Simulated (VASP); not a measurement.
# LuBi (Fm-3m) in VASP: single point with PBE

Aim: the single point of LuBi with PBE.

Everything below comes from runs of VASP 6.6.1. Logs are shortened: lines on timing, memory, paths and dates and some standing lists are left out, and cuts for length are marked.

### Step 1. The crystal as given

The structure is cubic, space group Fm-3m (No. 225). Conventional cell: a = 6.204 Å, b = 6.204 Å, c = 6.204 Å, α = 90.00°, β = 90.00°, γ = 90.00°. Bi (site symmetry m-3m) is surrounded by 6 Lu at 3.10 Å. Lu (site symmetry m-3m) is surrounded by 6 Bi at 3.10 Å.

The cell comes from a database or a generator and needn't be the stable form of this composition.

### Step 2. Single point, PBE, spin-orbit coupling, no magnetisation

run.py

```python
from ase.calculators.vasp import Vasp
from ase.dft.bandgap import bandgap
from ase.io import read

atoms = read('LuBi.cif', primitive_cell=True, subtrans_included=False)
calc = Vasp(
    directory='calc',
    xc='lda',
    pp='PBE',
    setups={'base': 'minimal', 'Bi': '_d', 'Lu': '_3'},
    prec='Accurate',
    encut=600,
    ediff=1e-06,
    ismear=0,
    sigma=0.01,
    lreal=False,
    lasph=True,
    nelm=80,
    algo='Fast',
    isif=2,
    lwave=False,
    lcharg=False,
    lnoncollinear=True,
    lorbit=11,
    lsorbit=True,
    gga_compat=False,
    kpts=[6, 6, 6],
    gamma=True,
    nbands=36,
)
atoms.calc = calc

print('energy (eV):', atoms.get_potential_energy())
print('free energy (eV):', atoms.get_potential_energy(force_consistent=True))
print('forces (eV/A):')
print(atoms.get_forces())
print('stress (eV/A^3, Voigt):', atoms.get_stress())
print('Fermi level (eV):', calc.get_fermi_level())
gap, top, bottom = bandgap(calc)
print('band gap (eV):', gap, 'from (spin, k, band)', top, 'to', bottom)
```

LuBi.cif

```cif
data_LuBi
_cell_length_a 6.20393398
_cell_length_b 6.20393398
_cell_length_c 6.20393398
_cell_angle_alpha 90.00000000
_cell_angle_beta 90.00000000
_cell_angle_gamma 90.00000000
_space_group_name_H-M_alt 'Fm-3m'
_space_group_name_Hall '-F 4 2 3'
_space_group_IT_number 225
loop_
_space_group_symop_operation_xyz
'x,y,z'
'-x,-y,-z'
'-y,x,z'
'y,-x,-z'
'-x,-y,z'
'x,y,-z'
'y,-x,z'
'-y,x,-z'
'x,-y,-z'
'-x,y,z'
'-y,-x,-z'
'y,x,z'
'-x,y,-z'
'x,-y,z'
'y,x,-z'
'-y,-x,z'
'z,x,y'
'-z,-x,-y'
'z,-y,x'
'-z,y,-x'
'z,-x,-y'
'-z,x,y'
'z,y,-x'
'-z,-y,x'
'-z,x,-y'
'z,-x,y'
'-z,-y,-x'
'z,y,x'
'-z,-x,y'
'z,x,-y'
'-z,y,x'
'z,-y,-x'
'y,z,x'
'-y,-z,-x'
'x,z,-y'
'-x,-z,y'
'-y,z,-x'
'y,-z,x'
'-x,z,y'
'x,-z,-y'
'-y,-z,x'
'y,z,-x'
'-x,-z,-y'
'x,z,y'
'y,-z,-x'
'-y,z,x'
'x,-z,y'
'-x,z,-y'
'x,y+1/2,z+1/2'
'-x,-y+1/2,-z+1/2'
'-y,x+1/2,z+1/2'
[... 62 lines left out ...]
'-z+1/2,-x,-y+1/2'
'z+1/2,-y,x+1/2'
'-z+1/2,y,-x+1/2'
'z+1/2,-x,-y+1/2'
'-z+1/2,x,y+1/2'
'z+1/2,y,-x+1/2'
'-z+1/2,-y,x+1/2'
'-z+1/2,x,-y+1/2'
'z+1/2,-x,y+1/2'
'-z+1/2,-y,-x+1/2'
'z+1/2,y,x+1/2'
'-z+1/2,-x,y+1/2'
'z+1/2,x,-y+1/2'
'-z+1/2,y,x+1/2'
'z+1/2,-y,-x+1/2'
'y+1/2,z,x+1/2'
'-y+1/2,-z,-x+1/2'
'x+1/2,z,-y+1/2'
'-x+1/2,-z,y+1/2'
'-y+1/2,z,-x+1/2'
'y+1/2,-z,x+1/2'
'-x+1/2,z,y+1/2'
'x+1/2,-z,-y+1/2'
'-y+1/2,-z,x+1/2'
'y+1/2,z,-x+1/2'
'-x+1/2,-z,-y+1/2'
'x+1/2,z,y+1/2'
'y+1/2,-z,-x+1/2'
'-y+1/2,z,x+1/2'
'x+1/2,-z,y+1/2'
'-x+1/2,z,-y+1/2'
'x+1/2,y+1/2,z'
'-x+1/2,-y+1/2,-z'
'-y+1/2,x+1/2,z'
'y+1/2,-x+1/2,-z'
'-x+1/2,-y+1/2,z'
'x+1/2,y+1/2,-z'
'y+1/2,-x+1/2,z'
'-y+1/2,x+1/2,-z'
'x+1/2,-y+1/2,-z'
'-x+1/2,y+1/2,z'
'-y+1/2,-x+1/2,-z'
'y+1/2,x+1/2,z'
'-x+1/2,y+1/2,-z'
'x+1/2,-y+1/2,z'
'y+1/2,x+1/2,-z'
'-y+1/2,-x+1/2,z'
'z+1/2,x+1/2,y'
'-z+1/2,-x+1/2,-y'
'z+1/2,-y+1/2,x'
'-z+1/2,y+1/2,-x'
'z+1/2,-x+1/2,-y'
'-z+1/2,x+1/2,y'
'z+1/2,y+1/2,-x'
'-z+1/2,-y+1/2,x'
'-z+1/2,x+1/2,-y'
'z+1/2,-x+1/2,y'
'-z+1/2,-y+1/2,-x'
'z+1/2,y+1/2,x'
'-z+1/2,-x+1/2,y'
'z+1/2,x+1/2,-y'
'-z+1/2,y+1/2,x'
'z+1/2,-y+1/2,-x'
'y+1/2,z+1/2,x'
'-y+1/2,-z+1/2,-x'
'x+1/2,z+1/2,-y'
'-x+1/2,-z+1/2,y'
'-y+1/2,z+1/2,-x'
'y+1/2,-z+1/2,x'
'-x+1/2,z+1/2,y'
'x+1/2,-z+1/2,-y'
'-y+1/2,-z+1/2,x'
'y+1/2,z+1/2,-x'
'-x+1/2,-z+1/2,-y'
'x+1/2,z+1/2,y'
'y+1/2,-z+1/2,-x'
'-y+1/2,z+1/2,x'
'x+1/2,-z+1/2,y'
'-x+1/2,z+1/2,-y'
loop_
_atom_site_label
_atom_site_type_symbol
_atom_site_symmetry_multiplicity
_atom_site_Wyckoff_symbol
_atom_site_fract_x
_atom_site_fract_y
_atom_site_fract_z
_atom_site_occupancy
Bi1 Bi 4 a 0.0000000000 0.0000000000 0.0000000000 1
Lu1 Lu 4 b 0.5000000000 0.0000000000 0.0000000000 1
```

Potentials or basis: VASP PAW PBE potentials, release 64 (Bi_d, Lu_3), 4f in core.

The run is started by

```console
$ python run.py
```

What it wrote:

```text
<dir> UserWarning: XC is set to LDA, but PP is set to PBE.
 Please check that this is really what you intended!

  warnings.warn("XC is set to LDA, but PP is set to "
energy (eV): -10.92512138
free energy (eV): -10.92517529
forces (eV/A):
[[ 0.  0.  0.]
 [ 0. -0. -0.]]
stress (eV/A^3, Voigt): [-2.15517178e-03 -2.15517178e-03 -2.15517178e-03  1.95995870e-07
  1.87107961e-07  1.95995870e-07]
Fermi level (eV): 5.38060945
band gap (eV): 0.0 from (spin, k, band) (None, None, None) to (None, None, None)
```

OUTCAR:

```text
ENCUT = 600.000000
   EDIFF = 1.00e-06
   PREC = Accurate
   ISIF = 2
   ISMEAR = 0
   LORBIT = 11
   NELM = 80
   LASPH = .TRUE.
   LSORBIT = .TRUE.
   LNONCOLLINEAR = .TRUE.
   LREAL = .FALSE.

 ion  position               nearest neighbor table
   1  0.000  0.000  0.000-   2 3.10   2 3.10   2 3.10   2 3.10   2 3.10   2 3.10
   2  0.500  0.500  0.500-   1 3.10   1 3.10   1 3.10   1 3.10   1 3.10   1 3.10

  LATTYP: Found a face centered cubic cell.
 ALAT       =     6.2039339800

  Lattice vectors:

 A1 = (   0.0000000000,   3.1019669900,   3.1019669900)
 A2 = (   3.1019669900,   0.0000000000,   3.1019669900)
 A3 = (   3.1019669900,   3.1019669900,   0.0000000000)

Analysis of symmetry for initial positions (statically):
=====================================================================
 Subroutine PRICEL returns:
 Original cell was already a primitive cell.

 Routine SETGRP: Setting up the symmetry group for a
 face centered cubic supercell.

 Subroutine GETGRP returns: Found 48 space group operations
 (whereof 48 operations were pure point group operations)
 out of a pool of 48 trial point group operations.

The static configuration has the point symmetry O_h .

Analysis of symmetry for dynamics (positions and initial velocities):
=====================================================================
 Subroutine PRICEL returns:
 Original cell was already a primitive cell.

 Routine SETGRP: Setting up the symmetry group for a
 face centered cubic supercell.

 Subroutine GETGRP returns: Found 48 space group operations
 (whereof 48 operations were pure point group operations)
 out of a pool of 48 trial point group operations.
[... 1138 lines left out ...]
  ---------------------------------------------------
  free  energy   TOTEN  =       -10.9251752897 eV

  energy  without entropy=      -10.9250674672  energy(sigma->0) =      -10.92512138

 Spin-Orbit-Coupling matrix elements

 Ion:    1  E_soc:     -1.5627525
 l=   1
     0.0000000    -0.1931484    -0.1931484
    -0.1931484     0.0000000    -0.1931484
    -0.1931484    -0.1931484     0.0000000
 l=   2
     0.0000000    -0.0135196     0.0000000    -0.0135196    -0.0537907
    -0.0135196     0.0000000    -0.0403430    -0.0135196    -0.0134477
     0.0000000    -0.0403430     0.0000000    -0.0403430     0.0000000
    -0.0135196    -0.0135196    -0.0403430     0.0000000    -0.0134477
    -0.0537907    -0.0134477     0.0000000    -0.0134477     0.0000000
 l=   3
     0.0000000     0.0000000     0.0000000     0.0000000     0.0000000     0.0000000     0.0000000
     0.0000000     0.0000000     0.0000000     0.0000000     0.0000000     0.0000000     0.0000000
     0.0000000     0.0000000     0.0000000     0.0000000     0.0000000     0.0000000     0.0000000
     0.0000000     0.0000000     0.0000000     0.0000000     0.0000000     0.0000000     0.0000000
     0.0000000     0.0000000     0.0000000     0.0000000     0.0000000     0.0000000     0.0000000
     0.0000000     0.0000000     0.0000000     0.0000000     0.0000000     0.0000000     0.0000000
     0.0000000     0.0000000     0.0000000     0.0000000     0.0000000     0.0000000     0.0000000

 Ion:    2  E_soc:     -0.6891883
 l=   1
     0.0000000    -0.1073809    -0.1073809
    -0.1073809     0.0000000    -0.1073809
    -0.1073809    -0.1073809     0.0000000
 l=   2
     0.0000000    -0.0004221     0.0000000    -0.0004221    -0.0070618
    -0.0004221     0.0000000    -0.0052964    -0.0004221    -0.0017654
     0.0000000    -0.0052964     0.0000000    -0.0052963     0.0000000
    -0.0004221    -0.0004221    -0.0052963     0.0000000    -0.0017655
    -0.0070618    -0.0017654     0.0000000    -0.0017655     0.0000000
 l=   3
     0.0000000     0.0000000     0.0000000     0.0000000     0.0000000     0.0000000     0.0000000
     0.0000000     0.0000000     0.0000000     0.0000000     0.0000000     0.0000000     0.0000000
     0.0000000     0.0000000     0.0000000     0.0000000     0.0000000     0.0000000     0.0000000
     0.0000000     0.0000000     0.0000000     0.0000000     0.0000000     0.0000000     0.0000000
     0.0000000     0.0000000     0.0000000     0.0000000     0.0000000     0.0000000     0.0000000
     0.0000000     0.0000000     0.0000000     0.0000000     0.0000000     0.0000000     0.0000000
     0.0000000     0.0000000     0.0000000     0.0000000     0.0000000     0.0000000     0.0000000

 total charge

# of ion       s       p       d       tot
------------------------------------------
    1        1.421   1.781   9.886  13.088
    2        0.336   6.451   0.918   7.704
--------------------------------------------------
tot          1.756   8.232  10.804  20.792

 magnetization (x)

# of ion       s       p       d       tot
------------------------------------------
    1       -0.000  -0.000  -0.000  -0.000
    2        0.000   0.000   0.000   0.000
--------------------------------------------------
tot         -0.000  -0.000   0.000   0.000

 magnetization (y)

# of ion       s       p       d       tot
------------------------------------------
    1       -0.000  -0.000  -0.000  -0.000
    2        0.000   0.000   0.000   0.000
--------------------------------------------------
tot         -0.000  -0.000   0.000   0.000

 magnetization (z)

# of ion       s       p       d       tot
------------------------------------------
    1       -0.000  -0.000  -0.000  -0.000
    2        0.000   0.000   0.000   0.000
--------------------------------------------------
tot         -0.000  -0.000   0.000   0.000
```

INCAR:

```text
ENCUT = 600.000000
SIGMA = 0.010000
EDIFF = 1.00e-06
ALGO = Fast
PREC = Accurate
ISIF = 2
ISMEAR = 0
LORBIT = 11
NBANDS = 36
NELM = 80
LASPH = .TRUE.
LCHARG = .FALSE.
LWAVE = .FALSE.
LSORBIT = .TRUE.
LNONCOLLINEAR = .TRUE.
GGA_COMPAT = .FALSE.
LREAL = .FALSE.
```

Run time: 5.6 min. Hardware: 1 thread of AMD EPYC 9R45 (Zen 5), shared host; peak memory 0.44 GiB.

What came out:

```
Free energy                                           : -10.9252 eV
Pressure                                              : 0.3 GPa
Valence electrons inside the program's atomic spheres : Bi 13.09; Lu 7.70
```

Caveat: ASE's xc='lda' writes no GGA tag, so the PBE potentials set the functional and the run is PBE.
